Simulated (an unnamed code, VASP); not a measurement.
# Cross-check of SnH5CN2Cl3 between VASP and the unnamed code, part 2 of 2

Aim: how closely do two programs agree when they are given the same cell, functional and k mesh? The cell is taken from a series of runs on this material, whose earlier steps may have relaxed, scaled, displaced or heated it; both programs get it as it stands.

VASP 6.6.1 and the unnamed code.

So far. Step 2 (VASP: single point, PBE, pair 1): The run ends at a pressure of 1.55 GPa, with forces up to 0.087 eV/Å.

## 5. The unnamed code: single point, PBE, pair 2

Level of this step: the unnamed code beside VASP: Kohn-Sham DFT, plane waves, PBE (unnamed code).

A single point takes one fixed geometry, so differences don't come from the geometry; what else differs is listed under the comparison. The cell compared in this pair holds 187.86 Å³, against 185.92 Å³ for the pair before.

The cell is taken from a series of runs on this material, whose earlier steps may have relaxed, scaled, displaced or heated it; both programs get it as it stands.

Input file input.yaml:

```yaml
crystal:
  lattice:
    - [6.040487, 0.0, 0.0]
    - [0.0, 3.859191, 4.02926845]
    - [0.0, -3.859191, 4.02926845]
  atoms:
    - { symbol: Sn, position: [0.5, 0.365752805, 0.365752805] }
    - { symbol: H, position: [0.2019885572, 0.716766626, 0.716766626] }
    - { symbol: H, position: [0.7980114428, 0.716766626, 0.716766626] }
    - { symbol: H, position: [0.3296690576, 0.9133964881, 0.9133964881] }
    - { symbol: H, position: [0.6703309424, 0.9133964881, 0.9133964881] }
    - { symbol: H, position: [0.0, 0.0554070664, 0.0554070664] }
    - { symbol: C, position: [0.0, 0.9197288014, 0.9197288014] }
    - { symbol: "N", position: [0.1905769662, 0.8429629205, 0.8429629205] }
    - { symbol: "N", position: [0.8094230338, 0.8429629205, 0.8429629205] }
    - { symbol: Cl, position: [0.5, 0.8896958166, 0.3439999912] }
    - { symbol: Cl, position: [0.5, 0.3439999912, 0.8896958166] }
    - { symbol: Cl, position: [0.0, 0.40596145, 0.40596145] }
kpoints:
  mp_grid: { grid: [4, 4, 4] }
  band_path:
    path:
      - [0.0, 0.0, 0.0]
      - [0.0, 0.5, 0.5]
      - [0.0, 0.53421382, 0.46578618]
      - [0.0, 0.46578618, -0.46578618]
      - [0.5, 0.0, 0.0]
      - [0.5, 0.46578618, -0.46578618]
      - [0.5, 0.53421382, 0.46578618]
      - [0.5, 0.5, 0.5]
    npoints: 1
hamiltonian:
  xc: pbe
  pseudopotentials: { kind: paw, paw: { folder: soft_1 } }
scf:
  occupations: { method: fermi_dirac, width: 0.02 }
  n_extra_bands: 8
output:
  eigenvalues: true
  forces: true
  stress: true
  write_density: true
  write_potential: true
  elf: true
  volumetric_format: npy
```

Command:

```
$ dft run input.yaml --threads 2 --pin off --max-ram 92160MiB --backend cuda --events-out ev --progress --plain --runs-dir out --devices 1 --max-vram 13GiB
```

Numbers of over 12 decimals in the logs are rounded to 6 here.

The log of the run:

```text
[...]
GPUs: using 1 of 1 available (devices: 1).
[...]
GPU FFT provider: cuFFT
GPU libraries: cuBLAS 13.8.2, cuFFT 12.4.0, cuSOLVER 12.3.4
Crystal: 12 atoms, lattice volume = 187.856 Å³
Basis set: ecut = 420 eV, 3677 PW (Γ), exchange–correlation on 90×80×80 points (8 copies of the dense FFT grid, shifted against one another)
[...]
k-point 0: bands = [... 23 lower, 0.2620, 0.4767, 0.6768, 0.9563, 5.7426, 6.8184, 7.2236, 8.0047, ... 4 higher]
  k-point 1: bands = [... 23 lower, 0.4007, 0.5581, 0.7472, 0.9324, 5.7614, 6.8419, 6.9862, 7.2158, ... 4 higher]
  k-point 2: bands = [... 23 lower, 0.6634, 0.6779, 0.8560, 1.3905, 5.3906, 5.7825, 6.8118, 7.7859, ... 4 higher]
  k-point 20: bands = [... 23 lower, 0.5163, 0.7973, 1.0379, 3.0823, 4.2435, 4.7414, 4.7815, 5.9766, ... 4 higher]
[key lines of the parts left out:]
SCF converged after 9 iterations
Free energy (F): -10367.403403 eV
Fermi energy:    3.662873 eV
P = ⅓ Tr σ = 1.2425 GPa (12.425 kbar)
```

Wall time 11 s (1 × NVIDIA H100 80GB HBM3 (shared by up to 6 runs) with 2 threads of AMD EPYC 7R13 (Zen 3), shared host); peak memory 1 GiB.

## 6. VASP: single point, PBE, pair 2

The same cell, functional, mesh and smearing now go to VASP, with its own data sets.

Input file INCAR:

```
SYSTEM = SnH5CN2Cl3
PREC = Accurate
ENCUT = 600
EDIFF = 1E-06
NELM = 120
ISMEAR = -1
SIGMA = 0.02
LREAL = .FALSE.
ALGO = Normal
GGA = PE
NBANDS = 39
LORBIT = 11
LWAVE = .FALSE.
LCHARG = .FALSE.
ISIF = 2
LASPH = .TRUE.
GGA_COMPAT = .FALSE.
EFERMI = MIDGAP
KPAR = 2
```

Input file POSCAR:

```
SnH5CN2Cl3
1.0
    6.0404870000      0.0000000000      0.0000000000
    0.0000000000      3.8591910000      4.0292684500
    0.0000000000     -3.8591910000      4.0292684500
Sn H C N Cl
1 5 1 2 3
Direct
    0.5000000000      0.3657528050      0.3657528050
    0.2019885572      0.7167666260      0.7167666260
    0.7980114428      0.7167666260      0.7167666260
    0.3296690576      0.9133964881      0.9133964881
    0.6703309424      0.9133964881      0.9133964881
    0.0000000000      0.0554070664      0.0554070664
    0.0000000000      0.9197288014      0.9197288014
    0.1905769662      0.8429629205      0.8429629205
    0.8094230338      0.8429629205      0.8429629205
    0.5000000000      0.8896958166      0.3439999912
    0.5000000000      0.3439999912      0.8896958166
    0.0000000000      0.4059614500      0.4059614500
```

Input file KPOINTS:

```
Automatic mesh
0
Gamma
4 4 4
0 0 0
```

The projector-augmented-wave data sets are Sn_d, H, C, N and Cl (PBE family, release 64).

Command:

```
$ mpirun -np 2 vasp_std
```

The log of the run:

```text
[... set-up lines as in an earlier step ...]
 entering main loop
       N       E                     dE             d eps       ncg     rms          rms(c)
DAV:   1     0.518546046412E+03    0.51855E+03   -0.25518E+04  1638   0.153E+03
DAV:   2     0.220143068150E+02   -0.49653E+03   -0.46736E+03  1838   0.389E+02
DAV:   3    -0.587034985822E+02   -0.80718E+02   -0.79484E+02  1941   0.152E+02
DAV:   4    -0.623394824034E+02   -0.36360E+01   -0.36092E+01  2052   0.365E+01
[...]
DAV:  12    -0.585628676601E+02   -0.42849E-04   -0.82808E-05  1908   0.488E-02    0.957E-03
DAV:  13    -0.585628700187E+02   -0.23586E-05   -0.11909E-05  2085   0.177E-02    0.558E-03
DAV:  14    -0.585628701886E+02   -0.16987E-06   -0.19298E-06  1774   0.753E-03
   1 F= -.58562870E+02 E0= -.58562870E+02  d E =-.100495E-13
```

From OUTCAR (step 6):

```text
  Total        0.9090345      1.8203192      1.3970967      0.0000000      0.0000000      0.0000000
  in kB        7.7529419     15.5250753     11.9155097      0.0000000      0.0000000      0.0000000
  external PRESSURE =      11.7311756 kB  Pullay stress =       0.0000000 kB

 POSITION                                       TOTAL-FORCE (eV/Angst)
 -----------------------------------------------------------------------------------
      3.02024      0.00000      2.94743         0.000000     -0.000000      0.003514
      1.22011      0.00000      5.77609         0.006047     -0.000000      0.030864
      4.82038      0.00000      5.77609        -0.006047     -0.000000      0.030864
      1.99136      0.00000      7.36064        -0.020416     -0.000000     -0.020727
      4.04913      0.00000      7.36064         0.020416     -0.000000     -0.020727
      0.00000      0.00000      0.44650         0.000000     -0.000000      0.001655
      0.00000      0.00000      7.41167         0.000000     -0.000000      0.055337
      1.15118      0.00000      6.79305         0.079506     -0.000000     -0.038459
      4.88931      0.00000      6.79305        -0.079506     -0.000000     -0.038459
      3.02024      2.10594      4.97089         0.000000     -0.001509     -0.001771
      3.02024     -2.10594      4.97089         0.000000      0.001509     -0.001771
      0.00000      0.00000      3.27146         0.000000     -0.000000     -0.000320
 -----------------------------------------------------------------------------------
    total drift:                               -0.000000      0.000000     -0.000216

  FREE ENERGIE OF THE ION-ELECTRON SYSTEM (eV)
  ---------------------------------------------------
  free  energy   TOTEN  =       -58.5628701886 eV

  energy  without entropy=      -58.5628701886  energy(sigma->0) =      -58.56287019

[... 1 part as in an earlier step ...]

[... 2 further parts left out ...]
[key lines of the parts left out:]
E-fermi :   2.3769
```

The run ends at a pressure of 1.17 GPa, with forces up to 0.088 eV/Å.

## 7. Comparison

Both answers:

| quantity | unnamed code | VASP | difference |
| --- | --- | --- | --- |
| pressure (GPa) | 1.24 | 1.17 | +0.07 |
| gap on the k mesh (eV) | 1.161 | 1.158 | +0.003 |

Forces on 7 of the 12 atoms, those with the largest forces and the largest differences (eV/Å; atoms numbered as in POSCAR):

| atom | unnamed code x, y, z | VASP x, y, z |
| --- | --- | --- |
| H2 | 0.001, 0.000, 0.001 | 0.006, 0.000, 0.031 |
| H3 | -0.001, 0.000, 0.001 | -0.006, 0.000, 0.031 |
| H4 | 0.000, 0.000, 0.000 | -0.020, 0.000, -0.021 |
| H5 | 0.000, 0.000, 0.000 | 0.020, 0.000, -0.021 |
| C7 | 0.000, 0.000, 0.009 | 0.000, 0.000, 0.055 |
| N8 | -0.001, 0.000, -0.004 | 0.080, 0.000, -0.038 |
| N9 | 0.001, 0.000, -0.004 | -0.080, 0.000, -0.038 |

The forces differ by 24 meV/Å r.m.s., where the r.m.s. force is 0.002 eV/Å in the unnamed code and 0.025 eV/Å in VASP: the atoms lie near their places of rest in the unnamed code, so a percentage would say little (all taken over all components). A gap on the mesh is an upper bound, since the band edges may lie between its points.

## 8. VASP: single point, PBE, pair 3

With cell and atoms fixed, the geometry can't cause a difference; cores, projectors, grids and the points listed under the comparison can. The cell compared in this pair holds 193.67 Å³, against 187.86 Å³ for the pair before.

INCAR is that of step 6.

Input file POSCAR:

```
SnH5CN2Cl3
1.0
    6.0404870000      0.0000000000      0.0000000000
    0.0000000000      3.8591910000      4.1538850000
    0.0000000000     -3.8591910000      4.1538850000
Sn H C N Cl
1 5 1 2 3
Direct
    0.5000000000      0.3791473433      0.3791473433
    0.2040232191      0.7236718177      0.7236718177
    0.7959767809      0.7236718177      0.7236718177
    0.3295888760      0.9145182277      0.9145182277
    0.6704111240      0.9145182277      0.9145182277
    0.0000000000      0.0517828811      0.0517828811
    0.0000000000      0.9202618522      0.9202618522
    0.1908067308      0.8460492313      0.8460492313
    0.8091932692      0.8460492313      0.8460492313
    0.5000000000      0.8458089138      0.3482450316
    0.5000000000      0.3482450316      0.8458089138
    0.0000000000      0.4130734247      0.4130734247
```

KPOINTS is that of step 6.

Command:

```
$ mpirun -np 2 vasp_std
```

The log of the run:

```text
[... set-up lines as in an earlier step ...]
 entering main loop
       N       E                     dE             d eps       ncg     rms          rms(c)
DAV:   1     0.510354835157E+03    0.51035E+03   -0.25601E+04  1645   0.152E+03
DAV:   2     0.167413829631E+02   -0.49361E+03   -0.46686E+03  1894   0.381E+02
DAV:   3    -0.591999747341E+02   -0.75941E+02   -0.74911E+02  1951   0.148E+02
DAV:   4    -0.624149478700E+02   -0.32150E+01   -0.31944E+01  2014   0.348E+01
[...]
DAV:  12    -0.585979171368E+02   -0.46985E-04   -0.90944E-05  1903   0.507E-02    0.104E-02
DAV:  13    -0.585979197959E+02   -0.26591E-05   -0.12673E-05  2101   0.183E-02    0.643E-03
DAV:  14    -0.585979199858E+02   -0.18991E-06   -0.22259E-06  1704   0.810E-03
   1 F= -.58597920E+02 E0= -.58597920E+02  d E =-.971938E-17
```

From OUTCAR (step 8):

```text
  Total        0.5245505      0.7249650      1.0196573      0.0000000      0.0000000      0.0000000
  in kB        4.3395546      5.9975649      8.4355252      0.0000000      0.0000000      0.0000000
  external PRESSURE =       6.2575483 kB  Pullay stress =       0.0000000 kB

 POSITION                                       TOTAL-FORCE (eV/Angst)
 -----------------------------------------------------------------------------------
      3.02024      0.00000      3.14987         0.000000      0.000000     -0.009742
      1.23240      0.00000      6.01210         0.003978      0.000000      0.032951
      4.80809      0.00000      6.01210        -0.003978      0.000000      0.032951
      1.99088      0.00000      7.59761        -0.014596      0.000000     -0.019164
      4.04961      0.00000      7.59761         0.014596      0.000000     -0.019164
      0.00000      0.00000      0.43020         0.000000      0.000000      0.004561
      0.00000      0.00000      7.64532         0.000000      0.000000      0.043764
      1.15257      0.00000      7.02878         0.071062      0.000000     -0.040189
      4.88792      0.00000      7.02878        -0.071062      0.000000     -0.040189
      3.02024      1.92019      4.95996         0.000000      0.003032      0.008106
      3.02024     -1.92019      4.95996         0.000000     -0.003032      0.008106
      0.00000      0.00000      3.43172         0.000000      0.000000     -0.001993
 -----------------------------------------------------------------------------------
    total drift:                                0.000000      0.000000     -0.001264

  FREE ENERGIE OF THE ION-ELECTRON SYSTEM (eV)
  ---------------------------------------------------
  free  energy   TOTEN  =       -58.5979199858 eV

  energy  without entropy=      -58.5979199858  energy(sigma->0) =      -58.59791999

[... 1 part as in an earlier step ...]

[... 2 further parts left out ...]
[key lines of the parts left out:]
E-fermi :   2.1240
```

The run ends at a pressure of 0.63 GPa, with forces up to 0.082 eV/Å.

## 9. The unnamed code: single point, PBE, pair 3

The same cell, functional, mesh and smearing now go to the unnamed code, which takes its cutoff from its data sets.

The cell is taken from a series of runs on this material, whose earlier steps may have relaxed, scaled, displaced or heated it; both programs get it as it stands.

input.yaml, the sections that differ from step 5:

```yaml
crystal:
  lattice:
    - [6.040487, 0.0, 0.0]
    - [0.0, 3.859191, 4.153885]
    - [0.0, -3.859191, 4.153885]
  atoms:
    - { symbol: Sn, position: [0.5, 0.3791473433, 0.3791473433] }
    - { symbol: H, position: [0.2040232191, 0.7236718177, 0.7236718177] }
    - { symbol: H, position: [0.7959767809, 0.7236718177, 0.7236718177] }
    - { symbol: H, position: [0.329588876, 0.9145182277, 0.9145182277] }
    - { symbol: H, position: [0.670411124, 0.9145182277, 0.9145182277] }
    - { symbol: H, position: [0.0, 0.0517828811, 0.0517828811] }
    - { symbol: C, position: [0.0, 0.9202618522, 0.9202618522] }
    - { symbol: "N", position: [0.1908067308, 0.8460492313, 0.8460492313] }
    - { symbol: "N", position: [0.8091932692, 0.8460492313, 0.8460492313] }
    - { symbol: Cl, position: [0.5, 0.8458089138, 0.3482450316] }
    - { symbol: Cl, position: [0.5, 0.3482450316, 0.8458089138] }
    - { symbol: Cl, position: [0.0, 0.4130734247, 0.4130734247] }
output:
  eigenvalues: true
  forces: true
  stress: true
# kpoints, hamiltonian, scf: as in step 5
```

Command:

```
$ dft run input.yaml --threads 2 --pin off --max-ram 92160MiB --backend cuda --events-out ev --progress --plain --runs-dir out --devices 1 --max-vram 13GiB
```

The log of the run:

```text
[...]
GPUs: using 1 of 1 available (devices: 1).
[...]
GPU FFT provider: cuFFT
GPU libraries: cuBLAS 13.8.2, cuFFT 12.4.0, cuSOLVER 12.3.4
Crystal: 12 atoms, lattice volume = 193.666 Å³
Basis set: ecut = 420 eV, 3785 PW (Γ), exchange–correlation on 90×80×80 points (8 copies of the dense FFT grid, shifted against one another)
[...]
k-point 0: bands = [... 23 lower, -0.0084, 0.3308, 0.5694, 0.7701, 5.4748, 6.4569, 7.0194, 7.6135, ... 4 higher]
  k-point 1: bands = [... 23 lower, 0.0834, 0.3613, 0.6364, 0.7509, 5.4817, 6.5203, 6.7831, 6.8574, ... 4 higher]
  k-point 2: bands = [... 23 lower, 0.4274, 0.4508, 0.6846, 1.1407, 5.1767, 5.5094, 6.6062, 7.3954, ... 4 higher]
  k-point 20: bands = [... 23 lower, 0.2046, 0.6115, 0.8799, 2.6438, 4.0963, 4.5689, 4.6348, 5.6847, ... 4 higher]
[key lines of the parts left out:]
SCF converged after 9 iterations
Free energy (F): -10367.438483 eV
Fermi energy:    3.370052 eV
P = ⅓ Tr σ = 0.6939 GPa (6.939 kbar)
```

Run time: 12 s. Hardware: 1 × NVIDIA H100 80GB HBM3 (shared by up to 6 runs) with 2 threads of AMD EPYC 7R13 (Zen 3), shared host; peak memory 0.96 GiB.

## 10. Side by side

Compared:

| quantity | unnamed code | VASP | difference |
| --- | --- | --- | --- |
| pressure (GPa) | 0.69 | 0.63 | +0.07 |
| gap on the k mesh (eV) | 1.452 | 1.447 | +0.006 |

Forces on 7 of the 12 atoms, those with the largest forces and the largest differences (eV/Å; atoms numbered as in POSCAR):

| atom | unnamed code x, y, z | VASP x, y, z |
| --- | --- | --- |
| H2 | 0.000, 0.000, 0.002 | 0.004, 0.000, 0.033 |
| H3 | 0.000, 0.000, 0.002 | -0.004, 0.000, 0.033 |
| H4 | 0.005, 0.000, 0.002 | -0.015, 0.000, -0.019 |
| H5 | -0.005, 0.000, 0.002 | 0.015, 0.000, -0.019 |
| C7 | 0.000, 0.000, -0.001 | 0.000, 0.000, 0.044 |
| N8 | -0.009, 0.000, -0.006 | 0.071, 0.000, -0.040 |
| N9 | 0.009, 0.000, -0.006 | -0.071, 0.000, -0.040 |

The forces differ by 24 meV/Å r.m.s., where the r.m.s. force is 0.003 eV/Å in the unnamed code and 0.023 eV/Å in VASP: the atoms lie near their places of rest in the unnamed code, so a percentage would say little (all taken over all components). A gap on the mesh is an upper bound, since the band edges may lie between its points.

## 11. Results

| Property | Result |
| --- | --- |
| r.m.s. force difference (single point, PBE, pair 1) | 24 meV/Å |
| r.m.s. force difference (single point, PBE, pair 2) | 24 meV/Å |
| r.m.s. force difference (single point, PBE, pair 3) | 24 meV/Å |

In words: The r.m.s. force difference is 24 meV/Å (single point, PBE, pair 2), beyond the 12 meV/Å picked in this series as the mark of a large difference. What causes the difference of the single point, PBE, pair 1 pair stays open here. What causes the difference of the single point, PBE, pair 2 pair stays open here. What causes the difference of the single point, PBE, pair 3 pair stays open here. 5 further pairs of this series are not shown here. Such differences can come from data sets, numerical settings and the points named under the comparisons, not from the functional's error against experiment.

[Lines on the potential files, build, host, timing and source positions are cut from VASP's logs without a mark.]

[Logs are printed without paths, hosts, clocks, repeated set-up lines and the standing remarks that a program may print on its own settings, such as how far it seeks lower states.]

[Hosts, paths, dates, database ids (printed as entryN), source tags and the programs' standing remarks are cut or masked in the printed files.]

[VASP runs that did not converge can be left out without a line of their own.]
